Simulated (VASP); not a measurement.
# Si (Imma) in VASP: notebook, part 2 of 2

VASP 6.6.1. Earlier steps stand in the parts before.

## 3. Single point, PBE (atoms displaced along a vibrational mode)

Contents of INCAR:

```
SYSTEM = Si
ALGO = Normal
EDIFF = 1E-7
ENCUT = 520
GGA = PE
ISIF = 2
ISMEAR = 0
LASPH = .TRUE.
LCHARG = .FALSE.
LREAL = .FALSE.
LWAVE = .FALSE.
NBANDS = 11
NELM = 60
PREC = Accurate
SIGMA = 0.05
```

Contents of KPOINTS:

```
k-points
0
G
  10 10 10
  0 0 0
```

Contents of POSCAR:

```
Si
1.0
    0.0000000000      2.7154700000      2.7154700000
    2.7154700000      0.0000000000      2.7154700000
    2.7154700000      2.7154700000      0.0000000000
Si
2
Direct
    0.5165717169      0.5165717169      0.4834282831
    0.7334282831      0.7334282831      0.7665717169
```

Potentials or basis: VASP PAW PBE potentials, release 64 (Si).

On the command line:

```bash
$ cat potpaw_PBE.64/Si/POTCAR > POTCAR
$ mpirun -np 1 vasp_std > vasp.out
```

OUTCAR:

```text
SYSTEM = Si
   EDIFF = 1E-7
   ENCUT = 520
   GGA = PE
   ISIF = 2
   ISMEAR = 0
   LASPH = .TRUE.
   LREAL = .FALSE.
   NELM = 60
   PREC = Accurate

 ion  position               nearest neighbor table
   1  0.517  0.517  0.483-   2 2.25   2 2.25   2 2.46   2 2.46
   2  0.733  0.733  0.767-   1 2.25   1 2.25   1 2.46   1 2.46

  LATTYP: Found a face centered cubic cell.
 ALAT       =     5.4309400000

  Lattice vectors:

 A1 = (   0.0000000000,   2.7154700000,   2.7154700000)
 A2 = (   2.7154700000,   0.0000000000,   2.7154700000)
 A3 = (   2.7154700000,   2.7154700000,   0.0000000000)
[... 515 lines left out ...]
      7      10.4564      0.00000
      8      12.1837      0.00000
      9      14.5910      0.00000
     10      15.0248      0.00000
     11      15.7574      0.00000

 [... further k-points ...]
[... 5 lines left out ...]
  --------------------------------------------------------------------------------------
  -------------------------------------------------------------------------------------
  Total        0.9387320      0.9387320      0.3603796      1.9104067      0.0000000      0.0000000
  in kB       37.5566789     37.5566789     14.4180248     76.4313249      0.0000000      0.0000000
  external PRESSURE =      29.8437942 kB  Pullay stress =       0.0000000 kB

 VOLUME and BASIS-vectors are now :
 -----------------------------------------------------------------------------
  energy-cutoff  :      520.00
  volume of cell :       40.05
      direct lattice vectors                 reciprocal lattice vectors
     0.000000000  2.715470000  2.715470000    -0.184130187  0.184130187  0.184130187
     2.715470000  0.000000000  2.715470000     0.184130187 -0.184130187  0.184130187
     2.715470000  2.715470000  0.000000000     0.184130187  0.184130187 -0.184130187

 POSITION                                       TOTAL-FORCE (eV/Angst)
 -----------------------------------------------------------------------------------
      2.71547      2.71547      2.80547         0.000000      0.000000     -2.290835
      4.07320      4.07320      3.98320        -0.000000     -0.000000      2.290835
 -----------------------------------------------------------------------------------
    total drift:                               -0.000000      0.000000     -0.000000

  FREE ENERGIE OF THE ION-ELECTRON SYSTEM (eV)
  ---------------------------------------------------
  free  energy   TOTEN  =       -10.6304527465 eV

  energy  without entropy=      -10.6303702894  energy(sigma->0) =      -10.63041152
```

OSZICAR:

```text
N       E                     dE             d eps       ncg     rms          rms(c)
DAV:   1     0.879007275177E+01    0.87901E+01   -0.33217E+03  3762   0.589E+02
DAV:   2    -0.102320626646E+02   -0.19022E+02   -0.18344E+02  4996   0.865E+01
DAV:   3    -0.108110047664E+02   -0.57894E+00   -0.57659E+00  4829   0.134E+01
DAV:   4    -0.108154694444E+02   -0.44647E-02   -0.44638E-02  4551   0.147E+00
DAV:   5    -0.108155127825E+02   -0.43338E-04   -0.43338E-04  4815   0.135E-01    0.494E+00
DAV:   6    -0.106866227098E+02    0.12889E+00   -0.74355E-02  4340   0.114E+00    0.300E+00
DAV:   7    -0.106290649602E+02    0.57558E-01   -0.13955E-01  4355   0.167E+00    0.200E-01
DAV:   8    -0.106302184103E+02   -0.11535E-02   -0.63640E-03  4332   0.455E-01    0.932E-02
DAV:   9    -0.106304075045E+02   -0.18909E-03   -0.17592E-04  4733   0.815E-02    0.645E-02
DAV:  10    -0.106304485368E+02   -0.41032E-04   -0.27659E-05  4400   0.304E-02    0.687E-03
DAV:  11    -0.106304524580E+02   -0.39211E-05   -0.60436E-06  4561   0.132E-02    0.495E-03
DAV:  12    -0.106304527108E+02   -0.25287E-06   -0.33274E-07  4470   0.377E-03    0.258E-03
DAV:  13    -0.106304527465E+02   -0.35693E-07   -0.71012E-08  4316   0.148E-03
   1 F= -.10630453E+02 E0= -.10630412E+02  d E =-.824571E-04
```

stdout:

```text
POSCAR found type information on POSCAR Si
 POSCAR found :  1 types and       2 ions
 scaLAPACK will be used
 LDA part: xc-table for (Slater+PW92), standard interpolation
 POSCAR, INCAR and KPOINTS ok, starting setup
 FFT: planning ... GRIDC
 FFT: planning ... GRID_SOFT
 FFT: planning ... GRID
 WAVECAR not read
 entering main loop
```

Wall time 73 s (1 thread of Intel Xeon Platinum 8259CL at 2.50GHz (Skylake/Cascade Lake), shared host); peak memory 0.2 GiB.

What came out:

```
Free energy            : -10.6305 eV
Pressure               : 3.0 GPa
Largest force          : 2.291 eV/Å
Band gap on the k mesh : zero (bands 4 and 5 overlap by 0.58 eV)
```

Forces on the atoms (eV/Å):
```
Si   0.000  0.000 -2.291
Si   0.000  0.000  2.291
```

Caveat: the cell differs from its parent crystal (atoms displaced along a vibrational mode); semilocal functionals underestimate gaps, so a narrow gap can read as zero; forces of over 1 eV/Å act on the atoms, so gaps and moduli don't describe the material at rest.

## 4. Single point, PBE (atoms displaced along a vibrational mode)

Contents of INCAR:

```
SYSTEM = Si
PREC     = Accurate       ! precision mode
ENCUT    = 520            ! plane-wave cutoff, eV
EDIFF    = 1E-6           ! SCF threshold, eV
ISMEAR   = 0              ! smearing method
SIGMA    = 0.05           ! smearing width, eV
LREAL    = .False.        ! projectors in reciprocal space
LASPH    = .True.         ! aspherical terms in the spheres
NELM     = 80             ! most SCF steps
ALGO     = Normal         ! electronic algorithm
ISIF     = 2              ! what is computed and relaxed
LWAVE    = .False.        ! write WAVECAR
LCHARG   = .True.         ! write CHGCAR
GGA      = PE             ! functional
LELF     = .True.         ! ELF
LVHAR    = .True.       
NBANDS   = 11             ! bands
```

Contents of KPOINTS:

```
regular mesh
0
Gamma
  10 10 10
  0 0 0
```

Contents of POSCAR:

```
Si
1.0
    0.0000000000      2.7154700000      2.7154700000
    2.7154700000      0.0000000000      2.7154700000
    2.7154700000      2.7154700000      0.0000000000
Si
2
Direct
    0.5193336697      0.5193336697      0.4806663303
    0.7306663303      0.7306663303      0.7693336697
```

On the command line:

```bash
$ cat potpaw_PBE.64/Si/POTCAR > POTCAR
$ mpirun -np 1 vasp_std > vasp.out
```

Run time: 70 s. Hardware: 1 thread of Intel Xeon Platinum 8259CL at 2.50GHz (Skylake/Cascade Lake), shared host; peak memory 0.2 GiB.

It converged, with:

```
Free energy            : -10.5562 eV
Pressure               : 3.4 GPa
Largest force          : 2.656 eV/Å
Band gap on the k mesh : zero (bands 4 and 5 overlap by 0.80 eV)
```

Forces in eV/Å, atoms in the order of the input:
```
Si   0.000  0.000 -2.656
Si   0.000  0.000  2.656
```

Stress tensor (GPa, compression positive):
```
4.41 8.91 0.00
8.91 4.41 0.00
0.00 0.00 1.34
```

Levels at points of the mesh, in eV from the Fermi level:
```csv
k point,band 1,band 2,band 3,band 4,band 5,band 6,band 7,band 8
"(0.00, 0.00, 0.00)",-12.42,-1.41,-0.31,0.58,1.55,1.99,2.72,2.89
"(0.50, 0.00, 0.00)",-10.33,-6.92,-2.31,-1.12,0.94,2.11,3.31,7.05
"(0.00, 0.00, 0.50)",-9.87,-7.90,-1.93,-1.03,1.19,2.45,3.72,7.39
"(0.50, 0.50, 0.00)",-8.88,-7.59,-3.68,-2.99,-0.22,0.76,9.50,9.79
"(0.00, 0.50, 0.50)",-8.32,-8.32,-3.19,-3.19,0.21,0.21,9.80,9.80
```

Caveat: the cell differs from its parent crystal (atoms displaced along a vibrational mode); the cell stands under pressure; semilocal functionals underestimate gaps, so a narrow gap can read as zero; forces of over 1 eV/Å act on the atoms, so gaps and moduli don't describe the material at rest.

## 5. Single point, PBE (atoms displaced along a vibrational mode)

Contents of INCAR:

```
PREC = Accurate
ENCUT = 520
EDIFF = 1E-6
ISMEAR = 0
SIGMA = 0.05
LREAL = F
LASPH = T
NELM = 80
ALGO = Normal
ISIF = 2
LWAVE = F
LCHARG = F
GGA = PE
NBANDS = 11
```

Contents of KPOINTS:

```
regular mesh
0
Gamma
  10 10 10
```

Contents of POSCAR:

```
Si
1.0
    0.0000000000      2.7154700000      2.7154700000
    2.7154700000      0.0000000000      2.7154700000
    2.7154700000      2.7154700000      0.0000000000
Si
2
Direct
    0.5138097641      0.5138097641      0.4861902359
    0.7361902359      0.7361902359      0.7638097641
```

On the command line:

```bash
$ cat potpaw_PBE.64/Si/POTCAR > POTCAR
$ mpirun -np 1 vasp_std > vasp.out
```

Wall time 58 s (1 thread of Intel Xeon Platinum 8259CL at 2.50GHz (Skylake/Cascade Lake), shared host); peak memory 0.2 GiB.

Results (log left out):

```
Free energy            : -10.6940 eV
Pressure               : 2.7 GPa
Largest force          : 1.953 eV/Å
Band gap on the k mesh : zero (bands 4 and 5 overlap by 0.37 eV)
```

Forces on the atoms (eV/Å):
```
Si   0.000  0.000 -1.953
Si   0.000  0.000  1.953
```

Stress tensor (GPa, compression positive):
```
3.20 6.18 0.00
6.18 3.20 0.00
0.00 0.00 1.63
```

Levels at points of the mesh, in eV from the Fermi level:
```tsv
k point	band 1	band 2	band 3	band 4	band 5	band 6	band 7	band 8	band 9
(0.00, 0.00, 0.00)	-12.42	-1.15	-0.38	0.28	1.70	2.04	2.54	2.90	7.24
(0.50, 0.00, 0.00)	-10.26	-7.06	-2.12	-1.30	0.98	2.32	3.19	7.12	10.36
(0.00, 0.00, 0.50)	-9.93	-7.78	-1.88	-1.20	1.16	2.57	3.48	7.37	9.72
(0.50, 0.50, 0.00)	-8.72	-7.79	-3.57	-3.07	-0.09	0.61	9.54	9.76	10.54
(0.00, 0.50, 0.50)	-8.30	-8.30	-3.25	-3.25	0.23	0.23	9.74	9.74	10.29
```

Caveat: the cell differs from its parent crystal (atoms displaced along a vibrational mode); semilocal functionals underestimate gaps, so a narrow gap can read as zero; forces of over 1 eV/Å act on the atoms, so gaps and moduli don't describe the material at rest.

## 6. Overview

| cell | gap on the mesh (eV) | pressure (GPa) | largest force (eV/Å) |
| --- | --- | --- | --- |
| as given, atomic positions A | none | 3.8 | 3.00 |
| as given, atomic positions B | none | 3.0 | 2.29 |
| as given, atomic positions C | none | 3.4 | 2.66 |
| as given, atomic positions D | none | 2.7 | 1.95 |

Alike in all rows: task single point; level PBE; potentials or basis VASP PAW PBE potentials, release 64 (Si); no spin polarisation; k mesh 10 × 10 × 10; cutoff (eV) 520; smearing gaussian 0.05 eV.

Caveats: forces of over 1 eV/Å act on the atoms, so gaps and moduli don't describe the material at rest; semilocal functionals underestimate gaps, so a narrow gap can read as zero (at least some runs); the cell stands under pressure (at least some runs).

Absolute energies hang on the potentials; compare differences alone.
